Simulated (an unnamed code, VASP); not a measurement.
# Cross-check of Al2O3 between VASP and the unnamed code

Aim: how closely do two programs agree when they are given the same cell, functional and k mesh?

Program: the unnamed code. Level of theory: plane waves, with VASP 6.6.1 beside it; single point at LDA and dielectric response at LDA. Results are calculated unless marked as measured.

## Step 1: The starting structure

The structure is hexagonal, space group P-6m2 (No. 187). Conventional cell: a = 2.884 Å, b = 2.884 Å, c = 9.337 Å, α = 90.00°, β = 90.00°, γ = 120.00°. Nearest to Al lie 6 O at 1.79 to 2.16 Å. Nearest to O lie 3 Al at 1.79 Å. Nearest to O lie 6 Al at 2.16 Å. Farther neighbours and most contacts between anions are not listed.

As a file:

```xyz
5
Lattice="2.8843 0.0000 0.0000 -1.4422 2.4979 0.0000 0.0000 0.0000 9.3368" Properties=species:S:1:pos:R:3 pbc="T T T"
Al    0.0000    0.0000    7.9618
Al    0.0000    0.0000    1.3750
O     0.0000    1.6653    7.3123
O     1.4422    0.8326    0.0000
O     0.0000    1.6653    2.0245
```

## Step 2: VASP: single point, LDA

A single point gives forces, pressure and levels at one fixed geometry, so differences don't come from the geometry; what else differs is listed under the comparison.

Lines of VASP's logs that name or quote its potential files are left out.

The input, INCAR:

```
SYSTEM = Al2O3
PREC = Accurate
ENCUT = 420
EDIFF = 1E-08
NELM = 100
ISMEAR = 0
SIGMA = 0.01
LREAL = .FALSE.
ALGO = Normal
GGA = CA
NBANDS = 18
LORBIT = 11
LWAVE = .TRUE.
LCHARG = .FALSE.
KPAR = 4
```

The input, POSCAR:

```
Al2O3
1.0
    2.8843249483      0.0000000000      0.0000000000
   -1.4421624742      2.4978986780      0.0000000000
    0.0000000000      0.0000000000      9.3367544600
Al O
2 3
Direct
    0.0000000000      0.0000000000      0.8527330855
    0.0000000000      0.0000000000      0.1472669145
    0.3333333333      0.6666666667      0.7831730848
    0.6666666667      0.3333333333      0.0000000000
    0.3333333333      0.6666666667      0.2168269152
```

The input, KPOINTS:

```
Automatic mesh
0
Gamma
6 6 2
0 0 0
```

PAW data sets: Al and O (PBE family, release 64).

On the command line:

```sh
> mpirun -np 4 vasp_std
```

Numbers of over 12 decimals in the logs are rounded to 6 here.

The program printed:

```text
[banner, memory and clock lines left out]
running    4 mpi-ranks, on    1 nodes
 distrk:  each k-point on    1 cores,    4 groups
 distr:  one band on    1 cores,    1 groups

 POSCAR found type information on POSCAR AlO
 POSCAR found :  2 types and       5 ions
|                                                                             |
|               ----> ADVICE to this user running VASP <----                  |
|                                                                             |
|     You enforced a specific xc type in the INCAR file but a different       |
|     [... a line on the potential file left out ...]
|     I HOPE YOU KNOW WHAT YOU ARE DOING!                                     |
|                                                                             |

 LDA part: xc-table for (Slater(with rela. corr.)+CA(PZ))
 , standard interpolation
 POSCAR, INCAR and KPOINTS ok, starting setup
 FFT: planning ... GRIDC
 FFT: planning ... GRID_SOFT
 FFT: planning ... GRID
 WAVECAR not read
 entering main loop
       N       E                     dE             d eps       ncg     rms          rms(c)
DAV:   1     0.108826365397E+03    0.10883E+03   -0.11153E+04   504   0.101E+03
DAV:   2    -0.373979730051E+02   -0.14622E+03   -0.14283E+03   662   0.253E+02
DAV:   3    -0.444218325218E+02   -0.70239E+01   -0.70092E+01   644   0.617E+01
DAV:   4    -0.444894461758E+02   -0.67614E-01   -0.67598E-01   718   0.640E+00
DAV:   5    -0.444906125552E+02   -0.11664E-02   -0.11663E-02   664   0.754E-01    0.118E+01
DAV:   6    -0.403674167101E+02    0.41232E+01   -0.15290E+01   562   0.278E+01    0.412E+00
DAV:   7    -0.402767983432E+02    0.90618E-01   -0.45258E-01   662   0.473E+00    0.240E+00
DAV:   8    -0.402037974994E+02    0.73001E-01   -0.74479E-02   658   0.251E+00    0.741E-01
DAV:   9    -0.401900446118E+02    0.13753E-01   -0.17979E-02   672   0.116E+00    0.171E-01
DAV:  10    -0.401899011466E+02    0.14347E-03   -0.33409E-03   650   0.395E-01    0.135E-01
DAV:  11    -0.401907755929E+02   -0.87445E-03   -0.41584E-03   572   0.630E-01    0.869E-02
DAV:  12    -0.401910425403E+02   -0.26695E-03   -0.66780E-04   636   0.181E-01    0.539E-02
DAV:  13    -0.401911810566E+02   -0.13852E-03   -0.40157E-04   600   0.153E-01    0.263E-02
DAV:  14    -0.401911747833E+02    0.62733E-05   -0.60070E-05   680   0.764E-02    0.538E-03
DAV:  15    -0.401911767177E+02   -0.19344E-05   -0.81715E-06   648   0.206E-02    0.240E-03
DAV:  16    -0.401911775475E+02   -0.82982E-06   -0.67966E-07   608   0.667E-03    0.107E-03
DAV:  17    -0.401911775499E+02   -0.24093E-08   -0.13845E-07   664   0.352E-03    0.295E-04
DAV:  18    -0.401911775606E+02   -0.10695E-07   -0.21785E-08   592   0.112E-03    0.168E-04
DAV:  19    -0.401911775582E+02    0.24004E-08   -0.11081E-09   544   0.267E-04
   1 F= -.40191178E+02 E0= -.40191178E+02  d E =-.280870E-15
 writing wavefunctions
```

OUTCAR, selected parts (step 2):

```text
ion  position               nearest neighbor table
   1  0.000  0.000  0.853-   3 1.79   3 1.79   3 1.79   4 2.16   4 2.16   4 2.16   2 2.75
   2  0.000  0.000  0.147-   5 1.79   5 1.79   5 1.79   4 2.16   4 2.16   4 2.16   1 2.75
   3  0.333  0.667  0.783-   1 1.79   1 1.79   1 1.79
   4  0.667  0.333  0.000-   1 2.16   2 2.16   1 2.16   2 2.16   1 2.16   2 2.16
   5  0.333  0.667  0.217-   2 1.79   2 1.79   2 1.79

  LATTYP: Found a hexagonal cell.
 ALAT       =     2.8843249483
 C/A-ratio  =     3.2370674689

 Subroutine GETGRP returns: Found 12 space group operations
 (whereof 12 operations were pure point group operations)

The static configuration has the point symmetry D_3h.

 Found     14 irreducible k-points:

   k-points           NKPTS =     14   k-points in BZ     NKDIM =     14   number of bands    NBANDS=     18

   dimension x,y,z NGX =    20 NGY =   20 NGZ =   64
   dimension x,y,z NGXF=    40 NGYF=   40 NGZF=  128

   ENCUT  =  420.0 eV  30.87 Ry    5.56 a.u.   4.82  4.82 15.60*2*pi/ulx,y,z

   NELECT =      24.0000    total number of electrons

 k-points in reciprocal lattice and weights: Automatic mesh
   0.00000000  0.00000000  0.00000000       0.014
   0.16666667  0.00000000  0.00000000       0.083
   0.33333333 -0.00000000  0.00000000       0.083
   0.50000000  0.00000000  0.00000000       0.042
   0.16666667  0.16666667  0.00000000       0.083
   0.33333333  0.16666667  0.00000000       0.167
   0.33333333  0.33333333  0.00000000       0.028
   0.00000000  0.00000000  0.50000000       0.014
   0.16666667  0.00000000  0.50000000       0.083
[...]
0.33333333  0.16666667  0.50000000       0.167
   0.33333333  0.33333333  0.50000000       0.028

 average (electrostatic) potential at core
       1 -76.3813       2 -76.3813       3 -71.9620       4 -72.6632       5 -71.9620

 E-fermi :   0.6566

 k-point     1 :       0.0000    0.0000    0.0000
  band No.  band energies     occupation
    ...
      8      -0.7753      2.00000
      9      -0.7753      2.00000
     10      -0.0582      2.00000
     11      -0.0582      2.00000
     12       0.3343      2.00000
     13       5.4029      0.00000
     14       7.9056      0.00000
     15       8.3355      0.00000
     16       9.6750      0.00000
     17      13.3543      0.00000
    ...

 k-point     2 :       0.1667    0.0000    0.0000
  band No.  band energies     occupation
    ...
      8      -1.3745      2.00000
      9      -0.9708      2.00000
     10      -0.4634      2.00000
     11      -0.1381      2.00000
     12       0.6035      2.00000
     13       6.7246      0.00000
     14       8.5584      0.00000
     15       9.1304      0.00000
     16      10.4943      0.00000
     17      12.9735      0.00000
    ...

 k-point     3 :       0.3333   -0.0000    0.0000
  band No.  band energies     occupation
    ...
      8      -1.9040      2.00000
      9      -1.3301      2.00000
     10      -0.3623      2.00000
     11      -0.1722      2.00000
     12       0.2913      2.00000
     13       8.1161      0.00000
     14       9.5979      0.00000
     15       9.7499      0.00000
     16      10.9804      0.00000
     17      11.9964      0.00000
    ...

  Total       -3.3562545     -3.3562545     -1.3161662      0.0000000     -0.0000000      0.0000000
  in kB      -79.9374943    -79.9374943    -31.3477493      0.0000000     -0.0000000      0.0000000
  external PRESSURE =     -63.7409126 kB  Pullay stress =       0.0000000 kB

  energy-cutoff  :      420.00
  volume of cell :       67.27
      direct lattice vectors                 reciprocal lattice vectors
     2.884324948  0.000000000  0.000000000     0.346701574  0.200168247  0.000000000
    -1.442162474  2.497898678  0.000000000     0.000000000  0.400336494  0.000000000
     0.000000000  0.000000000  9.336754460     0.000000000  0.000000000  0.107103598

 POSITION                                       TOTAL-FORCE (eV/Angst)
 -----------------------------------------------------------------------------------
      0.00000      0.00000      7.96176         0.000000     -0.000000      0.001623
      0.00000      0.00000      1.37500         0.000000     -0.000000     -0.001623
     -0.00000      1.66527      7.31229        -0.000000      0.000000     -0.010410
      1.44216      0.83263      0.00000         0.000000     -0.000000      0.000000
     -0.00000      1.66527      2.02446        -0.000000      0.000000      0.010410
 -----------------------------------------------------------------------------------
    total drift:                               -0.000001      0.000000     -0.000000

  FREE ENERGIE OF THE ION-ELECTRON SYSTEM (eV)
  ---------------------------------------------------
  free  energy   TOTEN  =       -40.1911775582 eV

  energy  without entropy=      -40.1911775582  energy(sigma->0) =      -40.19117756

 total charge
# of ion       s       p       d       tot
------------------------------------------
    1        0.324   0.410   0.000   0.734
    2        0.324   0.410   0.000   0.734
    3        1.558   3.637   0.000   5.195
    4        1.559   3.500   0.000   5.059
    5        1.558   3.637   0.000   5.195
--------------------------------------------------
tot          5.322  11.596   0.000  16.918

[... 3 further parts left out ...]
```

The PAW data sets were made with PBE, though LDA sets exist; this is a small mismatch.

## Step 3: unnamed code: single point, LDA

The unnamed code runs on its default PAW (the set named soft_2) files.

The same cell, functional (in two slightly different forms), mesh and smearing now go to the unnamed code, which takes its cutoff from its data sets.

The input, input.yaml:

```yaml
crystal:
  lattice:
    - [2.8843249483, 0.0, 0.0]
    - [-1.4421624742, 2.497898678, 0.0]
    - [0.0, 0.0, 9.33675446]
  atoms:
    - { symbol: Al, position: [0.0, 0.0, 0.8527330855] }
    - { symbol: Al, position: [0.0, 0.0, 0.1472669145] }
    - { symbol: O, position: [0.3333333333, 0.6666666667, 0.7831730848] }
    - { symbol: O, position: [0.6666666667, 0.3333333333, 0.0] }
    - { symbol: O, position: [0.3333333333, 0.6666666667, 0.2168269152] }
hamiltonian:
  xc: lda
  pseudopotentials: { kind: paw }
kpoints:
  mp_grid: { grid: [6, 6, 2] }
scf:
  occupations: { method: gaussian, width: 0.01 }
  n_extra_bands: 5
output:
  forces: true
  stress: true
  eigenvalues: true
```

On the command line:

```sh
> dft run input.yaml --threads 2 --pin off --max-ram 4608MiB --backend cpu --events-out ev --progress --plain --runs-dir out
```

The program printed:

```text
scf.n_extra_bands = 5 over 12 filled bands (N_el = 24.0): the run solves 17 bands
Engine: dft, aarch64-unknown-linux-gnu
Pseudopotentials: kind: paw
Pseudopotential: Al, paw, valence charge 3, recommended cutoff 420 eV (normal), Al.paw
Pseudopotential: O, paw, valence charge 6, recommended cutoff 420 eV (normal), O.paw
Functional definition: SPW92
  exchange = slater_x
  correlation = pw_c
Crystal: 5 atoms, lattice volume = 67.269 Å³
Basis set: ecut = 420 eV, 1315 PW (Γ)
Bands: 17, of which v1, the nominal top of the filled ones, is band 12 counted from 1 (11 counted from 0)
Symmetry: 12 space group operations
Space group: P-6m2 (ITA 187), of the structure as read, at distance tolerance 4.1e-5 Å
k-points: 14 of 72 (time reversal used)
Non-local potential: Al, projectors of the file, l = 0: 2, l = 1: 2, l = 2: 1
Non-local potential: O, projectors of the file, l = 0: 2, l = 1: 2, l = 2: 1
PAW form: soft (Blöchl's): semilocal exchange-correlation on the pseudo side does not see the compensation charge
PAW frozen core: Al, regenerated for the run's functional, and the local potential with it (the file was generated under x = pbe(κ = 0.804, μ = 0.219515), c = pbe(β = 0.066725))
PAW frozen core: O, regenerated for the run's functional, and the local potential with it (the file was generated under x = pbe(κ = 0.804, μ = 0.219515), c = pbe(β = 0.066725))
PAW one-centre angular grid: Al, 110 points (default); XC on 64 Gauss nodes
PAW one-centre angular grid: O, 110 points (default); XC on 64 Gauss nodes
Initial density: superposition of atomic densities (neutral atoms: chi_scale 0, normalization atom), corrected by the library's trained network
Initial wavefunctions: pseudopotential atomic-orbital guess
Functional: x = slater, c = lda
SCF iter   1: F=—  HF=-2698.547006 eV  |F-HF|=—  |Δ(HF+E_count)|=         —  Δρ=1.32e-2  dr2=1.10e-1  ethr=1.77e-3  ⟨swp⟩=8.8  Hψ=1732  notcnv=0
preconditioner: auto → none  [insulator: Δε(μ)=4.723 eV  Ē_g=15.765 eV  σ=0.010 eV  W_gap=1.00  n_scr=6 (ndim 8)  ℏωp=22.2 eV  f_vac=0.294  D(μ)=0.00/eV (n_scr^D=0)  ε∞_Penn≈3.0]
SCF iter   2: F=—  HF=-2698.521670 eV  |F-HF|=—  |Δ(HF+E_count)|=   2.53e-2  Δρ=7.14e-3  dr2=2.02e-2  ethr=4.57e-4  ⟨swp⟩=3.3  Hψ=577  notcnv=0  defer=14
SCF iter   3: F=—  HF=-2698.516294 eV  |F-HF|=—  |Δ(HF+E_count)|=   5.38e-3  Δρ=1.50e-3  dr2=9.82e-4  ethr=8.43e-5  ⟨swp⟩=2.9  Hψ=449  notcnv=0  defer=14
SCF iter   4: F=—  HF=-2698.517490 eV  |F-HF|=—  |Δ(HF+E_count)|=   1.20e-3  Δρ=9.33e-4  dr2=4.97e-4  ethr=4.09e-6  ⟨swp⟩=4.4  Hψ=617  notcnv=0  defer=14
SCF iter   5: F=—  HF=-2698.517565 eV  |F-HF|=—  |Δ(HF+E_count)|=   7.53e-5  Δρ=1.42e-4  dr2=9.11e-6  ethr=2.07e-6  ⟨swp⟩=3.4  Hψ=446  notcnv=0  defer=14
SCF iter   6: F=—  HF=-2698.517573 eV  |F-HF|=—  |Δ(HF+E_count)|=   8.10e-6  Δρ=4.42e-5  dr2=9.31e-7  ethr=3.79e-8  ⟨swp⟩=3.1  Hψ=534  notcnv=0  defer=13
SCF iter   7: F=-2698.517575 eV  HF=-2698.517575 eV  |F-HF|=5.21e-8  |Δ(HF+E_count)|=   1.54e-6  Δρ=1.63e-5  dr2=9.63e-8  ethr=4.17e-10  ⟨swp⟩=12.6  Hψ=1393  notcnv=0
SCF 1 converged in 7 iterations: F = -2698.517575 eV  dr2 = 9.63e-8
  greatest PAW one-centre occupation: 0.856 electrons in one spin orbital (limit 2), on the O atom at site 4 (counted from 0), in its partial waves of l = 0
SCF converged after 7 iterations
Free energy (F): -2698.517575 eV
Harris-Foulkes:  -2698.517575 eV  (|F-HF|=5.21e-8)
Internal energy: -2698.517575 eV  (E = F + TS)
E sigma→0 (E₀):  -2698.517575 eV
Fermi energy:    4.022351 eV
--- Per-component energies (eV) ---
  E_band       = -108.952946
  E_kinetic    = 583.358676
  E_local      = -2704.727907  (includes V_loc(G=0)·N_el)
  E_nonlocal   = 169.611925
  E_hartree    = 1153.302715
  E_xc         = -300.201532
  E_vxc        = -343.582639  (∫ρ·V_xc dr)
  E_paw        = -1329.631292  (= ΣΔE_a)
  E_vpaw       = -120.235790  (= ΣTr[D̂ρ^β])
  E_aug_tail   = 0.007714  (compensation charges beyond the density's cutoff)
  E_ewald      = -270.640073
  E_core_change = 0.402198  (= ΣΔE_core)
  E_smearing   = -0.000000  (= −TS)
  E_closure    = 0.000000  (closes the sum)
  Σ components = -2698.517575   (vs F -2698.517575, Δ=0.00e0)
--- Forces (eV/Å), atoms counted from 1 ---
  atom   1  Al    -0.00000000    -0.00000000    -0.01228326
  atom   2  Al     0.00000000    -0.00000000     0.01228326
  atom   3  O      0.00000000     0.00000000     0.05659864
  atom   4  O      0.00000000    -0.00000000     0.00000000
  atom   5  O      0.00000000     0.00000000    -0.05659864
  max |Σ_I F_I| component: 2.96e-16 eV/Å
--- Stress (GPa, compression-positive) ---
       -6.568809      -0.000000       0.000000
        0.000000      -6.568809       0.000000
        0.000000       0.000000      -0.501212
  P = ⅓ Tr σ = -4.5463 GPa (-45.463 kbar)
--- Band table (eV; the first three rows and the last of 14) ---
  k-point 0: bands = [... 8 lower, 0.2250, 0.9830, 0.9830, 1.3581, 6.4233, 8.9047, 9.3159, 10.6772, ... 1 higher]
  k-point 1: bands = [... 8 lower, 0.2246, 0.9829, 0.9829, 1.3155, 6.5555, 8.5236, 9.3957, 11.0539, ... 1 higher]
  k-point 2: bands = [... 8 lower, 0.0317, 0.5573, 0.8968, 1.6214, 7.7431, 9.5556, 10.1104, 11.4990, ... 1 higher]
  k-point 13: bands = [... 8 lower, -1.2681, 0.3223, 0.4672, 1.6071, 11.0713, 11.2333, 12.4593, 13.6664, ... 1 higher]
```

It took 1.1 s on 2 threads of Arm Neoverse V1, shared host; peak memory 0.28 GiB; 1.9 s of CPU time.

In the SCF lines HF is the Harris–Foulkes energy and dr2 the Hartree energy of the density residual, in eV; the loop may stop once dr2 is under the threshold and the program's other checks hold. Hψ counts applications of the Hamiltonian.

The run ends at a pressure of -4.55 GPa, with forces up to 0.057 eV/Å.

## Step 4: Side by side

Known differences besides the PAW data sets themselves: the two LDA forms differ slightly; the unnamed code makes its cores anew for this functional, VASP keeps those of its PBE data sets. Total energies have different zeros and are not compared.

The two programs side by side:

```csv
quantity,unnamed code,VASP,difference
pressure (GPa),-4.55,-6.37,+1.83
gap on the k mesh (eV),4.802,4.799,+0.002
```

At this near-relaxed geometry the largest component of a force difference is 67 meV/Å. The unnamed code's pressure holds a Pulay correction of 0.73 GPa; VASP's holds none.

## Step 5: Looking for the cause

The difference is large enough to ask for its cause, so further runs change the set-up of one program at a time, as the table lists.

```csv
run,r.m.s. force difference (meV/Å)
as above,25
"cores kept as stored, as VASP does, whose cores stay as stored",11
The unnamed code's all-electron LAPW method,17
The unnamed code's larger PAW set (cutoff 1050 eV),17
norm-conserving potentials (cutoff 1143 eV),81
```

Wall times of the further runs, in the table's order: the unnamed code 1 s, the unnamed code 18 s, the unnamed code 4.3 s and the unnamed code 3.3 s, on 2 threads of Arm Neoverse V1, shared host.

[end of part 1 of 2]

[Lines on the potential files, build, host, timing and source positions are cut from VASP's logs without a mark.]

[Logs are printed without paths, hosts, clocks, repeated set-up lines and the standing remarks that a program may print on its own settings, such as how far it seeks lower states.]

[Hosts, paths, dates, database ids (printed as entryN), source tags and the programs' standing remarks are cut or masked in the printed files.]
